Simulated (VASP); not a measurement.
# Mo60HS119 (a cell with a defect) in VASP: a series of runs

Runs on Mo60HS119 (a cell with a defect). Level: PBE. Tasks: single point.

All numbers are computed with VASP 6.6.1; they aren't measurements. Logs are shortened: lines on timing, memory, paths and dates and some standing lists are left out, and cuts for length are marked.

**1. The cell of the first run**

The cell holds a defect, 180 atoms: a = 15.612 Å, b = 16.224 Å, c = 12.083 Å, α = 90.00°, β = 90.00°, γ = 90.00°.

**2. Single point, PBE**

Contents of INCAR:

```
ALGO = Normal ; EDIFF = 1E-6
ENCUT = 400 ; GGA = PE
GGA_COMPAT = F ; ISIF = 2
ISMEAR = 0 ; LASPH = T
LCHARG = F ; LREAL = Auto
LUSENCCL = F ; LWAVE = F
NBANDS = 874 ; NELECT = 1554.0
NELM = 120 ; PREC = Accurate
SIGMA = 0.01
```

Contents of KPOINTS:

```
k-points
0
Gamma
  1 1 1
```

Contents of POSCAR:

```
Mo60HS119
1.0
   15.6116446600      0.0000001422      0.0000000000
   -0.0000001477     16.2240970400      0.0000000000
    0.0000000000      0.0000000000     12.0827026900
Mo S H
60 119 1
Direct
   -0.0000093406      0.2222289128      0.2513542937
    0.1000687317      0.0557840566      0.2510695412
   -0.0001512190      0.1112179234      0.7504079727
    0.0999070149      0.2779199813      0.7499034700
    0.0002742430      0.5550224311      0.2505654685
    0.1007971720      0.3888004440      0.2514478203
[... 172 lines left out ...]
    0.8998299780      0.9442922423      0.1206535440
    0.3998374358      0.4444754525      0.3304429593
```

Potentials or basis: VASP PAW PBE potentials, release 64 (Mo_sv, S, H).

Started as:

```bash
cat potpaw_PBE.64/Mo_sv/POTCAR potpaw_PBE.64/S/POTCAR potpaw_PBE.64/H/POTCAR > POTCAR
mpirun -np 1 vasp_gam > vasp.out
```

OUTCAR:

```text
EDIFF = 1E-6
   ENCUT = 400
   GGA = PE
   ISIF = 2
   ISMEAR = 0
   LASPH = T
   LREAL = Auto
   NELECT = 1554.0
   NELM = 120
   PREC = Accurate

 ion  position               nearest neighbor table
   1  1.000  0.222  0.251-  68 2.39  63 2.39 159 2.39 163 2.39  67 2.39  64 2.39  54 3.12   2 3.12
                            50 3.13   6 3.13  49 3.13  13 3.13
   2  0.100  0.056  0.251-  63 2.39  67 2.39  91 2.39  80 2.39  84 2.39  87 2.40   1 3.12  14 3.12
                            50 3.13  21 3.13   9 3.13  13 3.13
   3  1.000  0.111  0.750- 157 2.39  61 2.39  62 2.39  66 2.39  65 2.39 161 2.39  15 3.12  12 3.12
                            60 3.12  52 3.12  51 3.12   4 3.12
   4  0.100  0.278  0.750-  61 2.39  74 2.39  89 2.39  85 2.39  70 2.39  65 2.39  19 3.12  16 3.12
                             7 3.12  15 3.12   3 3.12  52 3.12
   5  0.000  0.555  0.251-  71 2.39  75 2.39  72 2.39 167 2.39  76 2.39 171 2.40   6 3.12  54 3.12
                            10 3.13  58 3.13  53 3.14  17 3.15
   6  0.101  0.389  0.251-  64 2.39  68 2.39  71 2.39  75 2.40  99 2.40  95 2.40  13 3.11  17 3.12
                             5 3.12   1 3.13  54 3.14  18 3.14
   7  1.000  0.445  0.750- 165 2.39  69 2.39  74 2.39  73 2.39 169 2.39  70 2.39   8 3.12  56 3.12
                            52 3.12   4 3.12  55 3.12  19 3.12
   8  0.100  0.611  0.750-  97 2.39  69 2.39  78 2.39  73 2.39  82 2.39  93 2.39  23 3.12   7 3.12
                            11 3.12  20 3.12  19 3.12  56 3.12
   9  0.000  0.889  0.251-  84 2.39 175 2.39  79 2.39 179 2.39  80 2.39  83 2.39  21 3.13  50 3.13
                            58 3.13  57 3.13  10 3.13   2 3.13
  10  0.100  0.722  0.251- 103 2.39 107 2.39  72 2.39  76 2.39  79 2.39  83 2.40  22 3.12   5 3.13
                            21 3.13   9 3.13  58 3.13  17 3.15
  11  1.000  0.778  0.750- 173 2.39  82 2.39  77 2.39 177 2.39  78 2.39  81 2.39  56 3.12  23 3.12
                            12 3.12   8 3.12  60 3.12  59 3.12
  12  0.100  0.945  0.750-  77 2.39  62 2.39 105 2.39 101 2.39  81 2.39  66 2.39  24 3.12  11 3.12
                            60 3.12   3 3.12  23 3.12  15 3.12
  13  0.200  0.223  0.251-  64 2.39  68 2.39  87 2.39  91 2.40  92 2.40  88 2.41   6 3.11  25 3.11
                            14 3.12   1 3.13   2 3.13  18 3.14
  14  0.300  0.056  0.251-  87 2.39  91 2.39 111 2.39 115 2.39 104 2.40 108 2.40  26 3.12   2 3.12
                            13 3.12  33 3.13  21 3.13  25 3.15
  15  0.200  0.111  0.750-  86 2.39  62 2.39  89 2.39  90 2.39  66 2.39  85 2.39  27 3.12  24 3.12
                             3 3.12   4 3.12  12 3.12  16 3.12
  16  0.300  0.278  0.750- 109 2.39  98 2.39  85 2.39  89 2.39 113 2.39  94 2.40  28 3.12  31 3.12
                            19 3.12   4 3.12  27 3.12  15 3.12
  17  0.202  0.554  0.249-  95 2.38  96 2.38  99 2.40 100 2.40  76 2.40  72 2.40  18 3.09  29 3.09
                             6 3.12  22 3.12  10 3.15   5 3.15
  18  0.302  0.390  0.248- 180 2.03  92 2.38  99 2.38 122 2.38  88 2.38  95 2.38  29 3.05  30 3.06
                            25 3.09  17 3.09  13 3.14   6 3.14
  19  0.200  0.445  0.750-  70 2.39  98 2.39  93 2.39  97 2.39  74 2.39  94 2.39  20 3.12  31 3.12
                            16 3.12   4 3.12   8 3.12   7 3.12
  20  0.300  0.611  0.750-  93 2.39 120 2.39 102 2.39 106 2.39  97 2.39 117 2.39  19 3.12  31 3.12
                            32 3.12  35 3.12   8 3.12  23 3.12
  21  0.200  0.889  0.251- 104 2.39  80 2.39 108 2.39  84 2.39 107 2.39 103 2.40  33 3.12   9 3.13
                            10 3.13   2 3.13  14 3.13  22 3.13
  22  0.300  0.721  0.251- 126 2.39 130 2.39 103 2.39 107 2.40 100 2.40  96 2.41  34 3.11  17 3.12
                            10 3.12  33 3.13  21 3.13  29 3.14
  23  0.200  0.778  0.750- 106 2.39  78 2.39 101 2.39  82 2.39 102 2.39 105 2.39   8 3.12  11 3.12
                            35 3.12  24 3.12  12 3.12  20 3.12
  24  0.300  0.944  0.750- 124 2.39 101 2.39 128 2.39 105 2.39  86 2.39  90 2.39  36 3.12  12 3.12
                            23 3.12  15 3.12  27 3.12  35 3.12
  25  0.400  0.225  0.249- 112 2.38  88 2.38 116 2.40  92 2.40 115 2.40 111 2.40  30 3.09  18 3.09
                            37 3.11  13 3.11  14 3.15  26 3.15
  26  0.500  0.056  0.251- 134 2.39 138 2.39 111 2.39 115 2.39 127 2.40 131 2.40  14 3.12  38 3.12
                            37 3.12  33 3.13  45 3.13  25 3.15
  27  0.400  0.111  0.750- 113 2.39  86 2.39 110 2.39 114 2.39  90 2.39 109 2.39  39 3.12  15 3.12
                            28 3.12  16 3.12  24 3.12  36 3.12
  28  0.500  0.278  0.750- 109 2.39 121 2.39 132 2.39 136 2.39 113 2.39 118 2.40  16 3.12  31 3.12
                            43 3.12  40 3.12  27 3.12  39 3.12
  29  0.400  0.553  0.247- 180 2.03 123 2.38 100 2.38 122 2.38 119 2.38  96 2.38  30 3.05  18 3.05
[... 181 lines left out ...]
 179  0.900  0.944  0.121-   9 2.39  57 2.39  50 2.39
 180  0.400  0.444  0.330-  30 2.03  18 2.03  29 2.03

  LATTYP: Found a simple orthorhombic cell.
 ALAT       =    12.0827026900
 B/A-ratio  =     1.2920656132
 C/A-ratio  =     1.3427539729

  Lattice vectors:

 A1 = (   0.0000000000,   0.0000000000,  12.0827026900)
 A2 = (  15.6116446600,   0.0000001422,   0.0000000000)
 A3 = (  -0.0000001477,  16.2240970400,   0.0000000000)

Analysis of symmetry for initial positions (statically):
=====================================================================
 Subroutine PRICEL returns:
 Original cell was already a primitive cell.

 Routine SETGRP: Setting up the symmetry group for a
 simple orthorhombic supercell.

 Subroutine GETGRP returns: Found  1 space group operations
 (whereof  1 operations were pure point group operations)
 out of a pool of  8 trial point group operations.

The static configuration has the point symmetry C_1 .

Analysis of symmetry for dynamics (positions and initial velocities):
=====================================================================
 Subroutine PRICEL returns:
 Original cell was already a primitive cell.

 Routine SETGRP: Setting up the symmetry group for a
 simple orthorhombic supercell.

 Subroutine GETGRP returns: Found  1 space group operations
 (whereof  1 operations were pure point group operations)
 out of a pool of  8 trial point group operations.

The dynamic configuration has the point symmetry C_1 .

 Subroutine INISYM returns: Found  1 space group operations
 (whereof  1 operations are pure point group operations),
 and found     1 'primitive' translations

----------------------------------------------------------------------------------------

                                     Primitive cell

  volume of cell :    3060.3654

  direct lattice vectors                    reciprocal lattice vectors
    15.611644660  0.000000142  0.000000000     0.064054750  0.000000001 -0.000000000
    -0.000000148 16.224097040  0.000000000    -0.000000001  0.061636712  0.000000000
     0.000000000  0.000000000 12.082702690     0.000000000 -0.000000000  0.082762940

  length of vectors
    15.611644660 16.224097040 12.082702690     0.064054750  0.061636712  0.082762940

  position of ions in fractional coordinates (direct lattice)
     0.999990659  0.222228913  0.251354294
     0.100068732  0.055784057  0.251069541
     0.999848781  0.111217923  0.750407973
     0.099907015  0.277919981  0.749903470
     0.000274243  0.555022431  0.250565468
     0.100797172  0.388800444  0.251447820
[... 102 lines left out ...]
     0.399822699  0.222268608  0.619670311
     0.499837378  0.055578445  0.619947300
   k-points           NKPTS =      1   k-points in BZ     NKDIM =      1   number of bands    NBANDS=    874
   number of dos      NEDOS =    301   number of ions     NIONS =    180
   total plane-waves  NPLWV = 933120
   dimension x,y,z NGX =   108 NGY =  108 NGZ =   80
   dimension x,y,z NGXF=   216 NGYF=  216 NGZF=  160
   ions per type =              60 119   1
   NGX,Y,Z   is equivalent  to a cutoff of  11.50, 11.07, 11.01 a.u.
   NGXF,Y,Z  is equivalent  to a cutoff of  23.00, 22.13, 22.01 a.u.
 SYSTEM =  unknown system
   PREC   = accura    normal or accurate (medium, high low for compatibility)
   ISTART =      0    job   : 0-new  1-cont  2-samecut
   ICHARG =      2    charge: 1-file 2-atom 10-const
   ISPIN  =      1    spin polarized calculation?
   LNONCOLLINEAR =      F non collinear calculations
   LSORBIT =      F    spin-orbit coupling
   LASPH  =      T    aspherical Exc in radial PAW
   ENCUT  =  400.0 eV  29.40 Ry    5.42 a.u.  25.46 26.46 19.70*2*pi/ulx,y,z
   NELM   =    120;   NELMIN=  2; NELMDL= -5     # of ELM steps
   EDIFF  = 0.1E-05   stopping-criterion for ELM
   LREAL  =      T    real-space projection
   EDIFFG = 0.1E-04   stopping-criterion for IOM
   NSW    =      0    number of steps for IOM
   IBRION =     -1    ionic relax: 0-MD 1-quasi-New 2-CG
   NFREE  =      0    steps in history (QN), initial steepest desc. (CG)
   ISIF   =      2    stress and relaxation
   ISYM   =      2    0-nonsym 1-usesym 2-fastsym
   POTIM  = 0.5000    time-step for ionic-motion
   TEBEG  =    0.0;   TEEND  =   0.0 temperature during run
   PSTRESS=    0.0 pullay stress
   NELECT =    1554.0000    total number of electrons
   NUPDOWN=      -1.0000    fix difference up-down
   EMIN   =  10.00;   EMAX   =-10.00  energy-range for DOS
   EFERMI =   0.00;   METHOD = LEGACY
   ISMEAR =     0;   SIGMA  =   0.01  broadening in eV -4-tet -1-fermi 0-gaus
   EFERMI_NEDOS =   21; number of points for ismear=-14 and -15
   IALGO  =     38    algorithm
   IMIX   =      4    mixing-type and parameters
     AMIX     =   0.40;   BMIX     =  1.00
     AMIX_MAG =   1.60;   BMIX_MAG =  1.00
  volume/ion in A,a.u.               =      17.00       114.74
  Fermi-wavevector in a.u.,A,eV,Ry     =   1.306073  2.468120 23.209176  1.705826
  Thomas-Fermi vector in A             =   2.436899
   LORBIT       =      0    0 simple, 1 ext, 2 COOP (PROOUT), +10 PAW based schemes
   GGA     = PE    functional components
   LHFCALC =     F    Hartree Fock is set to
   AEXX    =    0.0000 exact exchange contribution
   IVDW    =     0    specifies the selected vdW correction
   LEPSILON=     F    determine dielectric tensor
   LRPA    =     F    only Hartree local field effects (RPA)
 non-spin polarized calculation
 Gauss-broadening in eV      SIGMA  =   0.01
  energy-cutoff  :      400.00
  volume of cell :     3060.37
 maximum number of plane-waves:     27791
 NGX is ok and might be reduce to   108
   NGX = 51   NGY = 53   NGZ = 39

 number of electron    1554.0000421 magnetization

 Free energy of the ion-electron system (eV)
  ---------------------------------------------------
  ext. energy  EPLUGINS =         0.00000000
  ---------------------------------------------------
  free energy    TOTEN  =     -1308.54849541 eV

  energy without entropy =    -1308.54849541  energy(sigma->0) =    -1308.54849541

 E-fermi :   8.1933     XC(G=0): -11.0804

 val. band max:        8.0679289968   @ k =   0.0000   0.0000   0.0000
 cond. band min:       8.2722775849   @ k =   0.0000   0.0000   0.0000
 fundamental gap:      0.2043485881
 Fermi energy:         8.1933393303

 k-point     1 :       0.0000    0.0000    0.0000
  band No.  band energies     occupation
      1     -53.6696      2.00000
      2     -53.6468      2.00000
      3     -53.6441      2.00000
      4     -53.5022      2.00000
      5     -53.4991      2.00000
      6     -53.4986      2.00000
[... 781 lines left out ...]
    788       9.1972      0.00000
    789       9.2109      0.00000
 [bands above 789 left out]

------------------------ aborting loop because EDIFF is reached ----------------------------------------

  FORCE on cell =-STRESS in cart. coord.  units (eV):
  Direction    XX          YY          ZZ          XY          YZ          ZX
  --------------------------------------------------------------------------------------
  -------------------------------------------------------------------------------------
  Total      104.0211475    104.5522247     78.9081811     -0.0032851     -0.0017996     -0.0051456
  in kB       54.4576555     54.7356876     41.3103936     -0.0017198     -0.0009421     -0.0026938
  external PRESSURE =      50.1679123 kB  Pullay stress =       0.0000000 kB

 VOLUME and BASIS-vectors are now :
 -----------------------------------------------------------------------------
  energy-cutoff  :      400.00
  volume of cell :     3060.37
      direct lattice vectors                 reciprocal lattice vectors
    15.611644660  0.000000142  0.000000000     0.064054750  0.000000001 -0.000000000
    -0.000000148 16.224097040  0.000000000    -0.000000001  0.061636712  0.000000000
     0.000000000  0.000000000 12.082702690     0.000000000 -0.000000000  0.082762940

 POSITION                                       TOTAL-FORCE (eV/Angst)
 -----------------------------------------------------------------------------------
     15.61150      3.60546      3.03704        -0.000136     -0.000211      0.000204
      1.56224      0.90505      3.03360         0.000142     -0.000144     -0.000448
     15.60928      1.80441      9.06696        -0.000271      0.000083      0.000851
      1.55971      4.50900      9.06086         0.000291      0.000127      0.001672
      0.00428      9.00474      3.02751        -0.000626      0.000859      0.000042
      1.57361      6.30794      3.03817        -0.001504     -0.000307     -0.000269
[... 172 lines left out ...]
     14.04783     15.32029      1.45782         0.000282     -0.000024      0.013263
      6.24212      7.21121      3.99264        -0.000522     -0.000270      0.011118
 -----------------------------------------------------------------------------------
    total drift:                                0.009414      0.000320     -0.002390

  FREE ENERGIE OF THE ION-ELECTRON SYSTEM (eV)
  ---------------------------------------------------
  free  energy   TOTEN  =     -1308.5484954052 eV

  energy  without entropy=    -1308.5484954052  energy(sigma->0) =    -1308.54849541
```

Wall time 8 min (1 × NVIDIA H100 80GB with 1 thread of AMD EPYC 7R13 (Zen 3), shared host); peak memory 2.4 GiB.

What came out:

- Free energy: -1308.5485 eV
- Largest force: 0.025 eV/Å

Caveat: the k points lie up to 0.52 Å⁻¹ apart; the cell carries a net charge on a neutralising background, which shifts energy and pressure; the cell is charged against a uniform background, so pressure and absolute levels hang on convention.

**3. Single point, PBE**

Contents of INCAR:

```
PREC = Accurate
ENCUT = 400
EDIFF = 1E-6
ISMEAR = -1
SIGMA = 0.01
LREAL = Auto
LASPH = True
NELM = 120
ALGO = Normal
ISIF = 2
LWAVE = False
LCHARG = False
GGA = PE
NBANDS = 874
NELECT = 1554.0
GGA_COMPAT = False
LUSENCCL = False
```

Contents of KPOINTS:

```
Automatic mesh
0
Gamma
  1 1 1
```

Changes to POSCAR since step 2:

```diff
@@ -2,5 +2,5 @@
 1.0
-   15.6116446600      0.0000001422      0.0000000000
-   -0.0000001477     16.2240970400      0.0000000000
-    0.0000000000      0.0000000000     12.0827026900
+   15.6116446604      0.0000001412      0.0000000000
+   -0.0000001467     16.2240970449      0.0000000000
+    0.0000000000      0.0000000000     12.0827026882
 Mo S H
```

Potentials or basis: VASP PAW PBE potentials, release 64 (Mo_sv, S, H).

Started as:

```bash
cat potpaw_PBE.64/Mo_sv/POTCAR potpaw_PBE.64/S/POTCAR potpaw_PBE.64/H/POTCAR > POTCAR
mpirun -np 1 vasp_gam > vasp.out
```

It took 8.1 min on 1 × NVIDIA H100 80GB with 1 thread of AMD EPYC 7R13 (Zen 3), shared host; peak memory 2.4 GiB.

It converged, with:

* Free energy: -1308.5485 eV
* Largest force: 0.025 eV/Å

Levels at points of the mesh, in eV from the Fermi level:
```tsv
k point	band 775	band 776	band 777	band 778	band 779	band 780
(0.00, 0.00, 0.00)	-0.77	-0.76	-0.10	0.10	0.11	0.76
```

Caveat: the k points lie up to 0.52 Å⁻¹ apart; the cell carries a net charge on a neutralising background, which shifts energy and pressure; the cell is charged against a uniform background, so pressure and absolute levels hang on convention.
